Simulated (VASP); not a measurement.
# Rb2Pd (I4/mmm) in VASP: single point with r2SCAN

Aim: the single point of Rb2Pd with r2SCAN.

All numbers are computed with VASP 6.6.1; they aren't measurements. Logs are shortened: lines on timing, memory, paths and dates and some standing lists are left out, and cuts for length are marked.

### 1 The cell of the first run

The structure is tetragonal, space group I4/mmm (No. 139). The conventional cell has a = 5.831 Å, b = 5.831 Å, c = 8.741 Å, α = 90.00°, β = 90.00°, γ = 90.00°. Within 4.8 Å of Rb (site symmetry -4m2) lie 4 Pd at 3.64 Å and 6 Rb at 4.12 to 4.37 Å. Pd (site symmetry 4/mmm) has 8 Rb at 3.64 Å within 4.8 Å.

### 2 Single point, r2SCAN (strain +0.0600 x Voigt [0, 0, 1, 0, 0, 0])

POSCAR reads:

```
Rb2Pd
1.0
    0.0000000000      4.1232180000      4.3706110800
    4.1232180000      0.0000000000      4.3706110800
    4.1232180000      4.1232180000      0.0000000000
Rb Pd
2 1
Direct
    0.2500000000      0.2500000000      0.2500000000
    0.7500000000      0.7500000000      0.7500000000
    0.0000000000      0.0000000000      0.0000000000
```

INCAR.step1 reads:

```
ALGO = Normal
EDIFF = 1E-4
ENCUT = 520
GGA = PE
ISMEAR = 0
LASPH = True
LCHARG = False
LREAL = False
LWAVE = True
NBANDS = 21
NELM = 80
PREC = Accurate
SIGMA = 0.05
```

INCAR.step2 reads:

```
ALGO = Normal
EDIFF = 1E-7
ENCUT = 520
ISIF = 2
ISMEAR = 0
ISTART = 1
LASPH = True
LCHARG = False
LMIXTAU = True
LREAL = False
LWAVE = False
METAGGA = R2SCAN
NBANDS = 21
NELM = 80
PREC = Accurate
SIGMA = 0.05
```

KPOINTS reads:

```
k-points
0
Gamma
  6 6 6
```

Potentials or basis: VASP PAW PBE potentials, release 64 (Rb_sv, Pd).

On the command line:

```
> cat potpaw_PBE.64/Rb_sv/POTCAR potpaw_PBE.64/Pd/POTCAR > POTCAR
> cp INCAR.step1 INCAR
> mpirun -np 1 vasp_std > vasp.out
> cp INCAR.step2 INCAR
> mpirun -np 1 vasp_std > vasp.out
```

OUTCAR:

```text
EDIFF = 1E-7
   ENCUT = 520
   ISIF = 2
   ISMEAR = 0
   ISTART = 1
   LASPH = True
   LREAL = False
   METAGGA = R2SCAN
   NELM = 80
   PREC = Accurate

 ion  position               nearest neighbor table
   1  0.250  0.250  0.250-   3 3.64   3 3.64   3 3.64   3 3.64   2 4.12   2 4.12   2 4.12   2 4.12
                             2 4.37   2 4.37
   2  0.750  0.750  0.750-   3 3.64   3 3.64   3 3.64   3 3.64   1 4.12   1 4.12   1 4.12   1 4.12
                             1 4.37   1 4.37
   3  0.000  0.000  0.000-   2 3.64   2 3.64   2 3.64   1 3.64   2 3.64   1 3.64   1 3.64   1 3.64

  LATTYP: Found a body centered tetragonal cell.
 ALAT       =     5.8311108162
 C/A-ratio  =     1.4990663761

  Lattice vectors:

 A1 = (  -4.1232180000,   0.0000000000,   4.3706110800)
 A2 = (   4.1232180000,   0.0000000000,   4.3706110800)
 A3 = (   0.0000000000,   4.1232180000,  -4.3706110800)

Analysis of symmetry for initial positions (statically):
=====================================================================
 Subroutine PRICEL returns:
 Original cell was already a primitive cell.

 Routine SETGRP: Setting up the symmetry group for a
 body centered tetragonal supercell.

 Subroutine GETGRP returns: Found 16 space group operations
 (whereof 16 operations were pure point group operations)
 out of a pool of 16 trial point group operations.

The static configuration has the point symmetry D_4h.

Analysis of symmetry for dynamics (positions and initial velocities):
=====================================================================
 Subroutine PRICEL returns:
 Original cell was already a primitive cell.

 Routine SETGRP: Setting up the symmetry group for a
 body centered tetragonal supercell.

 Subroutine GETGRP returns: Found 16 space group operations
 (whereof 16 operations were pure point group operations)
 out of a pool of 16 trial point group operations.

The dynamic configuration has the point symmetry D_4h.

 Subroutine INISYM returns: Found 16 space group operations
 (whereof 16 operations are pure point group operations),
 and found     1 'primitive' translations

----------------------------------------------------------------------------------------

                                     Primitive cell

  volume of cell :     148.6089

  direct lattice vectors                    reciprocal lattice vectors
     0.000000000  4.123218000  4.370611080    -0.121264507  0.121264507  0.114400479
[... 83 lines left out ...]
   LNONCOLLINEAR =      F non collinear calculations
   LSORBIT =      F    spin-orbit coupling
   LASPH  =      T    aspherical Exc in radial PAW
   ENCUT  =  520.0 eV  38.22 Ry    6.18 a.u.  11.17 11.17 10.84*2*pi/ulx,y,z
   NELM   =     80;   NELMIN=  2; NELMDL=  0     # of ELM steps
   EDIFF  = 0.1E-06   stopping-criterion for ELM
   LREAL  =      F    real-space projection
   EDIFFG = 0.1E-05   stopping-criterion for IOM
   NSW    =      0    number of steps for IOM
   IBRION =     -1    ionic relax: 0-MD 1-quasi-New 2-CG
   NFREE  =      0    steps in history (QN), initial steepest desc. (CG)
   ISIF   =      2    stress and relaxation
   ISYM   =      2    0-nonsym 1-usesym 2-fastsym
   POTIM  = 0.5000    time-step for ionic-motion
   TEBEG  =    0.0;   TEEND  =   0.0 temperature during run
   PSTRESS=    0.0 pullay stress
   NELECT =      28.0000    total number of electrons
   NUPDOWN=      -1.0000    fix difference up-down
   EMIN   =  10.00;   EMAX   =-10.00  energy-range for DOS
   EFERMI =   0.00;   METHOD = LEGACY
   ISMEAR =     0;   SIGMA  =   0.05  broadening in eV -4-tet -1-fermi 0-gaus
   EFERMI_NEDOS =   21; number of points for ismear=-14 and -15
   IALGO  =     38    algorithm
   IMIX   =      4    mixing-type and parameters
     AMIX     =   0.40;   BMIX     =  1.00
     AMIX_MAG =   1.60;   BMIX_MAG =  1.00
  volume/ion in A,a.u.               =      49.54       334.29
  Fermi-wavevector in a.u.,A,eV,Ry     =   0.938525  1.773555 11.984413  0.880829
  Thomas-Fermi vector in A             =   2.065746
   LORBIT       =      0    0 simple, 1 ext, 2 COOP (PROOUT), +10 PAW based schemes
   METAGGA = R2SCAN    functional components
   LHFCALC =     F    Hartree Fock is set to
   AEXX    =    0.0000 exact exchange contribution
   IVDW    =     0    specifies the selected vdW correction
   LEPSILON=     F    determine dielectric tensor
   LRPA    =     F    only Hartree local field effects (RPA)
 non-spin polarized calculation
 Gauss-broadening in eV      SIGMA  =   0.05
  energy-cutoff  :      520.00
  volume of cell :      148.61
 maximum number of plane-waves:      4052
 NGX is ok and might be reduce to    48
   NGX = 23   NGY = 23   NGZ = 21

 number of electron      28.0000003 magnetization

 Free energy of the ion-electron system (eV)
  ---------------------------------------------------
  ext. energy  EPLUGINS =         0.00000000
  ---------------------------------------------------
  free energy    TOTEN  =       -50.39114908 eV

  energy without entropy =      -50.39114908  energy(sigma->0) =      -50.39114908

 E-fermi :   0.6569     XC(G=0):  -7.1309

 val. band max:        0.3403962310   @ k =   0.5000   0.0000   0.5000
 cond. band min:       1.3073175166   @ k =   0.5000   0.0000   0.0000
 fundamental gap:      0.9669212856
 Fermi energy:         0.6568799646

 k-point     1 :       0.0000    0.0000    0.0000
  band No.  band energies     occupation
      1     -28.2634      2.00000
      2     -28.2168      2.00000
      3     -11.9452      2.00000
      4     -11.9452      2.00000
      5     -11.8279      2.00000
      6     -11.7125      2.00000
[... 565 lines left out ...]
     20       5.2259      0.00000
     21       5.8817      0.00000

 [... further k-points ...]
[... 5 lines left out ...]
  --------------------------------------------------------------------------------------
  -------------------------------------------------------------------------------------
  Total       -0.6055244     -0.6055244     -1.4224051      0.0000000     -0.0000000      0.0000000
  in kB       -6.5282607     -6.5282607    -15.3351885      0.0000000     -0.0000000      0.0000000
  external PRESSURE =      -9.4639033 kB  Pullay stress =       0.0000000 kB

 VOLUME and BASIS-vectors are now :
 -----------------------------------------------------------------------------
  energy-cutoff  :      520.00
  volume of cell :      148.61
      direct lattice vectors                 reciprocal lattice vectors
     0.000000000  4.123218000  4.370611080    -0.121264507  0.121264507  0.114400479
     4.123218000  0.000000000  4.370611080     0.121264507 -0.121264507  0.114400479
     4.123218000  4.123218000  0.000000000     0.121264507  0.121264507 -0.114400479

 POSITION                                       TOTAL-FORCE (eV/Angst)
 -----------------------------------------------------------------------------------
      2.06161      2.06161      2.18531        -0.000000     -0.000000      0.000000
      6.18483      6.18483      6.55592         0.000000      0.000000     -0.000000
      0.00000      0.00000      0.00000        -0.000000     -0.000000     -0.000000
 -----------------------------------------------------------------------------------
    total drift:                               -0.000000     -0.000000      0.000000

  FREE ENERGIE OF THE ION-ELECTRON SYSTEM (eV)
  ---------------------------------------------------
  free  energy   TOTEN  =       -50.3911490847 eV

  energy  without entropy=      -50.3911490847  energy(sigma->0) =      -50.39114908
```

OSZICAR.step1:

```text
N       E                     dE             d eps       ncg     rms          rms(c)
DAV:   1     0.168779159411E+03    0.16878E+03   -0.11631E+04  1260   0.109E+03
DAV:   2     0.549593648324E+01   -0.16328E+03   -0.15570E+03  1620   0.231E+02
DAV:   3    -0.712701083809E+01   -0.12623E+02   -0.12558E+02  1715   0.617E+01
DAV:   4    -0.786924127193E+01   -0.74223E+00   -0.74149E+00  1955   0.108E+01
DAV:   5    -0.788247527885E+01   -0.13234E-01   -0.13233E-01  1627   0.144E+00    0.429E+00
DAV:   6    -0.691303009225E+01    0.96945E+00   -0.52547E+00  1421   0.846E+00    0.420E+00
DAV:   7    -0.680560187558E+01    0.10743E+00   -0.60806E-01  1679   0.364E+00    0.197E+00
DAV:   8    -0.674652645602E+01    0.59075E-01   -0.23787E-01  1370   0.184E+00    0.510E-01
DAV:   9    -0.674892859033E+01   -0.24021E-02   -0.43117E-02  1661   0.803E-01    0.310E-01
DAV:  10    -0.675182772047E+01   -0.28991E-02   -0.80924E-03  1365   0.410E-01    0.720E-02
DAV:  11    -0.675209687890E+01   -0.26916E-03   -0.12216E-03  1200   0.161E-01    0.405E-02
DAV:  12    -0.675235103148E+01   -0.25415E-03   -0.63878E-04  1090   0.102E-01    0.144E-02
DAV:  13    -0.675236107851E+01   -0.10047E-04   -0.12612E-04  1251   0.472E-02
   1 F= -.67523611E+01 E0= -.67523611E+01  d E =-.442813E-15
```

Run time: 5.7 min. Hardware: 1 thread of Intel Xeon 6975P-C (Granite Rapids), shared host; peak memory 0.41 GiB.

What came out:

| Item | Value |
| --- | --- |
| Free energy | -50.3911 eV |
| Pressure | -0.9 GPa |
| Band gap on the k mesh | 0.97 eV (least direct gap 1.05 eV) |

Caveat: the cell differs from its parent crystal (strain +0.0600 x Voigt [0, 0, 1, 0, 0, 0]); the PAW data sets were made with another functional, which shifts forces and pressure a little. A k mesh can miss the band edges.
